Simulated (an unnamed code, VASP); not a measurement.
## Cross-check of GaN between VASP and the unnamed code

Wanted: the spread between two codes on one cell, functional and k mesh. The cell is taken from a series of runs on this material, whose earlier steps may have relaxed, scaled, displaced or heated it; both programs get it as it stands.

Program: the unnamed code. Level of theory: plane waves, with VASP 6.6.1 beside it; PBE. Results are calculated unless marked as measured.

### Step 1. The structure

It takes space group F-43m (No. 216, cubic). Conventional cell: a = 4.638 Å, b = 4.638 Å, c = 4.638 Å, α = 90.00°, β = 90.00°, γ = 90.00°. Nearest to N lie 4 Ga at 2.01 Å. Ga has 4 N at 2.01 Å nearest. Farther neighbours and most contacts between anions are not listed.

### Step 2. VASP: single point, PBE

A single point takes one fixed geometry, so differences don't come from the geometry; what else differs is listed under the comparison.

Lines of VASP's logs that name or quote its potential files are left out.

The input, INCAR:

```
SYSTEM = GaN
PREC = Accurate
ENCUT = 600
EDIFF = 1E-06
NELM = 120
ISMEAR = 0
SIGMA = 0.01
LREAL = .FALSE.
ALGO = Normal
GGA = PE
NBANDS = 15
LORBIT = 11
LWAVE = .FALSE.
LCHARG = .FALSE.
ISIF = 2
LASPH = .TRUE.
GGA_COMPAT = .FALSE.
EFERMI = MIDGAP
```

The input, POSCAR:

```
GaN
1.0
    0.0000000000      2.3190217930      2.3190217930
    2.3190217930      0.0000000000      2.3190217930
    2.3190217930      2.3190217930      0.0000000000
N Ga
1 1
Direct
    0.2500000000      0.2500000000      0.2500000000
    0.0000000000      0.0000000000      0.0000000000
```

The input, KPOINTS:

```
Automatic mesh
0
Gamma
16 16 16
0 0 0
```

PAW data sets: N and Ga_d (PBE family, release 64).

Launch:

```sh
$ mpirun -np 1 vasp_std
```

Numbers of over 12 decimals in the logs are rounded to 6 here.

The program printed:

```text
[banner, memory and clock lines left out]
running    1 mpi-ranks, on    1 nodes
 distrk:  each k-point on    1 cores,    1 groups
 distr:  one band on    1 cores,    1 groups

 POSCAR found type information on POSCAR N Ga
 POSCAR found :  2 types and       2 ions
 LDA part: xc-table for (Slater+PW92), standard interpolation
 POSCAR, INCAR and KPOINTS ok, starting setup
 FFT: planning ... GRIDC
 FFT: planning ... GRID_SOFT
 FFT: planning ... GRID
 WAVECAR not read
 entering main loop
       N       E                     dE             d eps       ncg     rms          rms(c)
DAV:   1     0.940713891039E+02    0.94071E+02   -0.10254E+04  4732   0.227E+03
DAV:   2    -0.629531061472E+01   -0.10037E+03   -0.93302E+02  4924   0.369E+02
DAV:   3    -0.138806311902E+02   -0.75853E+01   -0.75399E+01  4945   0.848E+01
DAV:   4    -0.139887025226E+02   -0.10807E+00   -0.10804E+00  5534   0.111E+01
DAV:   5    -0.139902788711E+02   -0.15763E-02   -0.15763E-02  5213   0.120E+00    0.743E+00
DAV:   6    -0.121257638651E+02    0.18645E+01   -0.53141E+00  6539   0.403E+01    0.271E+00
DAV:   7    -0.121235920279E+02    0.21718E-02   -0.30383E-01  4742   0.753E+00    0.172E+00
DAV:   8    -0.121208689278E+02    0.27231E-02   -0.81820E-02  4847   0.356E+00    0.914E-01
DAV:   9    -0.121154514914E+02    0.54174E-02   -0.15547E-02  6535   0.269E+00    0.267E-01
DAV:  10    -0.121159225077E+02   -0.47102E-03   -0.14472E-03  4820   0.458E-01    0.153E-01
DAV:  11    -0.121158504611E+02    0.72047E-04   -0.23358E-04  6356   0.291E-01    0.164E-02
DAV:  12    -0.121158554493E+02   -0.49882E-05   -0.26194E-05  4939   0.588E-02    0.284E-03
DAV:  13    -0.121158556207E+02   -0.17143E-06   -0.94271E-07  4882   0.110E-02
   1 F= -.12115856E+02 E0= -.12115856E+02  d E =0.000000E+00
```

OUTCAR, selected parts (step 2):

```text
ion  position               nearest neighbor table
   1  0.250  0.250  0.250-   2 2.01   2 2.01   2 2.01   2 2.01
   2  0.000  0.000  0.000-   1 2.01   1 2.01   1 2.01   1 2.01

  LATTYP: Found a face centered cubic cell.
 ALAT       =     4.6380435860

 Subroutine GETGRP returns: Found 24 space group operations
 (whereof 24 operations were pure point group operations)

The static configuration has the point symmetry T_d .

 Found    145 irreducible k-points:

   k-points           NKPTS =    145   k-points in BZ     NKDIM =    145   number of bands    NBANDS=     15

   dimension x,y,z NGX =    28 NGY =   28 NGZ =   28
   dimension x,y,z NGXF=    56 NGYF=   56 NGZF=   56

   ENCUT  =  600.0 eV  44.10 Ry    6.64 a.u.   6.55  6.55  6.55*2*pi/ulx,y,z

   NELECT =      18.0000    total number of electrons

 k-points in reciprocal lattice and weights: Automatic mesh
   0.00000000  0.00000000  0.00000000       0.000
   0.06250000  0.00000000  0.00000000       0.002
   0.12500000  0.00000000  0.00000000       0.002
   0.18750000  0.00000000  0.00000000       0.002
   0.25000000  0.00000000  0.00000000       0.002
   0.31250000  0.00000000  0.00000000       0.002
   0.37500000  0.00000000  0.00000000       0.002
   0.43750000  0.00000000  0.00000000       0.002
   0.50000000  0.00000000  0.00000000       0.001
[...]
-0.31250000  0.50000000  0.18750000       0.003
  -0.25000000  0.50000000  0.25000000       0.001

 average (electrostatic) potential at core
       1 -62.9657       2 -64.4536

 E-fermi :   4.9749

 k-point     1 :       0.0000    0.0000    0.0000
  band No.  band energies     occupation
    ...
      5      -8.7704      2.00000
      6      -8.7704      2.00000
      7       4.3889      2.00000
      8       4.3889      2.00000
      9       4.3889      2.00000
     10       5.5609      0.00000
     11      14.1561      0.00000
     12      14.1561      0.00000
     13      14.1561      0.00000
     14      20.8423      0.00000
    ...

 k-point     2 :       0.0625    0.0000    0.0000
  band No.  band energies     occupation
    ...
      5      -8.7708      2.00000
      6      -8.7708      2.00000
      7       3.8162      2.00000
      8       4.3505      2.00000
      9       4.3505      2.00000
     10       6.0519      0.00000
     11      13.9391      0.00000
     12      14.2178      0.00000
     13      14.2178      0.00000
     14      21.1404      0.00000
    ...

 k-point     3 :       0.1250    0.0000    0.0000
  band No.  band energies     occupation
    ...
      5      -8.7715      2.00000
      6      -8.7714      2.00000
      7       2.8360      2.00000
      8       4.2442      2.00000
      9       4.2442      2.00000
     10       6.7848      0.00000
     11      13.4585      0.00000
     12      14.3708      0.00000
     13      14.3708      0.00000
     14      20.9997      0.00000
    ...

  Total       -1.3691823     -1.3691823     -1.3691823      0.0000000     -0.0000000      0.0000000
  in kB      -87.9482828    -87.9482828    -87.9482828      0.0000000     -0.0000000      0.0000000
  external PRESSURE =     -87.9482828 kB  Pullay stress =       0.0000000 kB

  energy-cutoff  :      600.00
  volume of cell :       24.94
      direct lattice vectors                 reciprocal lattice vectors
     0.000000000  2.319021793  2.319021793    -0.215608151  0.215608151  0.215608151
     2.319021793  0.000000000  2.319021793     0.215608151 -0.215608151  0.215608151
     2.319021793  2.319021793  0.000000000     0.215608151  0.215608151 -0.215608151

 POSITION                                       TOTAL-FORCE (eV/Angst)
 -----------------------------------------------------------------------------------
      1.15951      1.15951      1.15951        -0.000000      0.000000     -0.000000
      0.00000      0.00000      0.00000         0.000000     -0.000000      0.000000
 -----------------------------------------------------------------------------------
    total drift:                                0.000000      0.000000      0.000001

  FREE ENERGIE OF THE ION-ELECTRON SYSTEM (eV)
  ---------------------------------------------------
  free  energy   TOTEN  =       -12.1158556207 eV

  energy  without entropy=      -12.1158556207  energy(sigma->0) =      -12.11585562

 total charge
# of ion       s       p       d       tot
------------------------------------------
    1        1.226   2.442   0.000   3.667
    2        0.779   0.800  10.129  11.708
--------------------------------------------------
tot          2.005   3.242  10.129  15.376

[... 3 further parts left out ...]
```

The run ends at a pressure of -8.79 GPa.

### Step 3. The unnamed code: single point, PBE

The unnamed code runs on its PAW soft_1 files.

The same cell, functional and mesh now go to the unnamed code, which takes its cutoff from its data sets.

The input, input.yaml:

```yaml
crystal:
  lattice:
    - [0.0, 2.319021793, 2.319021793]
    - [2.319021793, 0.0, 2.319021793]
    - [2.319021793, 2.319021793, 0.0]
  atoms:
    - { symbol: "N", position: [0.25, 0.25, 0.25] }
    - { symbol: Ga, position: [0.0, 0.0, 0.0] }
kpoints:
  mp_grid: { grid: [16, 16, 16] }
hamiltonian:
  xc: pbe
  pseudopotentials: { kind: paw, paw: { folder: soft_1 } }
scf:
  occupations: { method: fixed }
output:
  forces: true
  stress: true
  eigenvalues: true
```

Launch:

```sh
$ dft run input.yaml --threads 4 --pin off --max-ram 10240MiB --backend cpu --events-out ev --progress --plain --runs-dir out
```

The program printed:

```text
Engine: dft, aarch64-unknown-linux-gnu
Pseudopotentials: kind: paw
Pseudopotential: N, paw, valence charge 5, recommended cutoff 420 eV (normal), soft_1/N.paw
Pseudopotential: Ga, paw, valence charge 13, recommended cutoff 420 eV (normal), soft_1/Ga.paw
Functional definition: PBE
  parameter kappa = 0.804
  parameter beta = 0.066725
  exchange = pbe_x(kappa = kappa, mu = beta*pi^2/3)
  correlation = pbe_c(beta = beta)
Crystal: 2 atoms, lattice volume = 24.943 Å³
Basis set: ecut = 420 eV, 531 PW (Γ), exchange–correlation on 48×48×48 points (8 copies of the dense FFT grid, shifted against one another)
Bands: 13, of which v1, the nominal top of the filled ones, is band 9 counted from 1 (8 counted from 0)
Symmetry: 24 space group operations
Space group: F-43m (ITA 216), of the structure as read, at distance tolerance 2.9e-5 Å
k-points: 145 of 4096 (time reversal used)
Non-local potential: N, projectors of the file, l = 0: 2, l = 1: 2, l = 2: 1
Non-local potential: Ga, projectors of the file, l = 0: 2, l = 1: 2, l = 2: 3, l = 3: 1
PAW form: soft (Blöchl's): semilocal exchange-correlation on the pseudo side does not see the compensation charge
PAW one-centre angular grid: N, 110 points (default); XC on 64 Gauss nodes
PAW one-centre angular grid: Ga, 590 points (default); XC on 64 Gauss nodes
Initial density: superposition of atomic densities (chi_scale 0.1, normalization cell, long waves kept (reshape's long-wave potential 0.00 eV rms))
Initial wavefunctions: pseudopotential atomic-orbital guess
Functional: x = pbe(κ = 0.804, μ = 0.219515), c = pbe(β = 0.066725)
SCF iter   1: F=—  HF=-4168.441535 eV  |F-HF|=—  |Δ(HF+E_count)|=         —  Δρ=1.01e-1  dr2=2.18e0  ethr=3.10e-3  ⟨swp⟩=4.0  Hψ=8386  notcnv=0  defer=271
preconditioner: auto → none  [insulator: Δε(μ)=1.938 eV  Ē_g=18.481 eV  n_scr=8 (ndim 8)  ℏωp=31.5 eV  f_vac=0.000  ε∞_Penn≈3.9]
SCF iter   2: F=—  HF=-4168.009751 eV  |F-HF|=—  |Δ(HF+E_count)|=   4.32e-1  Δρ=5.90e-2  dr2=5.63e-1  ethr=3.10e-3  ⟨swp⟩=2.0  Hψ=4333  notcnv=0  defer=80
SCF iter   3: F=—  HF=-4167.880854 eV  |F-HF|=—  |Δ(HF+E_count)|=   1.29e-1  Δρ=1.97e-2  dr2=5.18e-2  ethr=3.10e-3  ⟨swp⟩=2.0  Hψ=2661  notcnv=0  defer=288
SCF iter   4: F=—  HF=-4167.874492 eV  |F-HF|=—  |Δ(HF+E_count)|=   6.36e-3  Δρ=7.47e-3  dr2=6.26e-3  ethr=2.88e-4  ⟨swp⟩=2.7  Hψ=3824  notcnv=0  defer=288
SCF iter   5: F=—  HF=-4167.872221 eV  |F-HF|=—  |Δ(HF+E_count)|=   2.27e-3  Δρ=8.19e-4  dr2=8.39e-5  ethr=3.48e-5  ⟨swp⟩=2.0  Hψ=3454  notcnv=0  defer=288
SCF iter   6: F=—  HF=-4167.872273 eV  |F-HF|=—  |Δ(HF+E_count)|=   5.23e-5  Δρ=2.15e-4  dr2=7.00e-6  ethr=4.66e-7  ⟨swp⟩=2.0  Hψ=3439  notcnv=0  defer=287
SCF iter   7: F=-4167.872272 eV  HF=-4167.872272 eV  |F-HF|=1.45e-8  |Δ(HF+E_count)|=   6.42e-7  Δρ=1.20e-5  dr2=1.69e-8  ethr=5.56e-10  ⟨swp⟩=5.4  Hψ=10119  notcnv=0
SCF 1 converged in 7 iterations: F = -4167.872272 eV  dr2 = 1.69e-8
  greatest PAW one-centre occupation: 0.995 electrons in one spin orbital (limit 2), on the Ga atom at site 1 (counted from 0), in its partial waves of l = 2
SCF converged after 7 iterations
Free energy (F): -4167.872272 eV
Harris-Foulkes:  -4167.872272 eV  (|F-HF|=1.45e-8)
Internal energy: -4167.872272 eV  (E = F + TS)
E sigma→0 (E₀):  -4167.872272 eV
Fermi energy:    8.390403 eV
--- Per-component energies (eV) ---
  E_band       = -26.015172
  E_kinetic    = 237.441605
  E_local      = -1481.264096  (includes V_loc(G=0)·N_el)
  E_nonlocal   = -55.026831
  E_hartree    = 918.814052
  E_xc         = -121.179856
  E_vxc        = -129.406700  (∫ρ·V_xc dr)
  E_paw        = -2124.073930  (= ΣΔE_a)
  E_vpaw       = -435.389244  (= ΣTr[D̂ρ^β])
  E_aug_tail   = 0.000664  (compensation charges beyond the density's cutoff)
  E_ewald      = -1542.583879
  E_smearing   = -0.000000  (= −TS)
  E_closure    = 0.000000  (closes the sum)
  Σ components = -4167.872272   (vs F -4167.872272, Δ=0.00e0)
--- Forces (eV/Å), atoms counted from 1 ---
  atom   1  N     -0.00000000     0.00000000    -0.00000000
  atom   2  Ga    -0.00000000     0.00000000     0.00000000
  max |Σ_I F_I| component: 2.68e-16 eV/Å
--- Stress (GPa, compression-positive) ---
       -8.778732       0.000000      -0.000000
       -0.000000      -8.778732       0.000000
       -0.000000       0.000000      -8.778732
  P = ⅓ Tr σ = -8.7787 GPa (-87.787 kbar)
--- Band table (eV; the first three rows and the last of 145) ---
  k-point 0: bands = [... 5 lower, -4.8045, 8.3904, 8.3904, 8.3904, 9.5617, 18.1721, 18.1721, 18.1721]
  k-point 1: bands = [... 5 lower, -4.8049, 7.8181, 8.3522, 8.3522, 10.0529, 17.9534, 18.2337, 18.2337]
  k-point 2: bands = [... 5 lower, -4.8055, 6.8379, 8.2460, 8.2460, 10.7860, 17.4696, 18.3862, 18.3862]
  k-point 144: bands = [... 5 lower, -2.8753, 3.0026, 5.0638, 5.1562, 14.4369, 15.9341, 17.9925, 19.1376]
```

The job ended after 1.4 s (4 threads of Arm Neoverse V1, shared host; peak memory 0.35 GiB).

The run ends at a pressure of -8.78 GPa.

### Step 4. Differences

Known differences besides the potentials themselves: fixed occupations in the unnamed code, narrow Gaussian smearing in VASP; the cutoff is 420 eV in the unnamed code and 600 eV in VASP. Total energies have different zeros and are not compared.

Compared:

```csv
quantity,unnamed code,VASP,difference
pressure (GPa),-8.78,-8.79,+0.02
gap on the k mesh (eV),1.171,1.172,-0.001
```

A gap on the mesh is an upper bound, since the band edges may lie between its points.

### Step 5. Summary of results

| Item | Value |
| --- | --- |
| difference in gap on the k mesh (single point, PBE) | -7.2e-4 eV |

What this shows: The difference in gap on the k mesh is -7.2e-4 eV (single point, PBE), within the 0.08 eV picked in this series as the mark of a large difference. How closely two codes agree says nothing of how well the functional describes the real material.

[Lines on the potential files, build, host, timing and source positions are cut from VASP's logs without a mark.]

[Logs are printed without paths, hosts, clocks, repeated set-up lines and the standing remarks that a program may print on its own settings, such as how far it seeks lower states.]

[Hosts, paths, dates, database ids (printed as entryN), source tags and the programs' standing remarks are cut or masked in the printed files.]

[VASP runs that did not converge can be left out without a line of their own.]
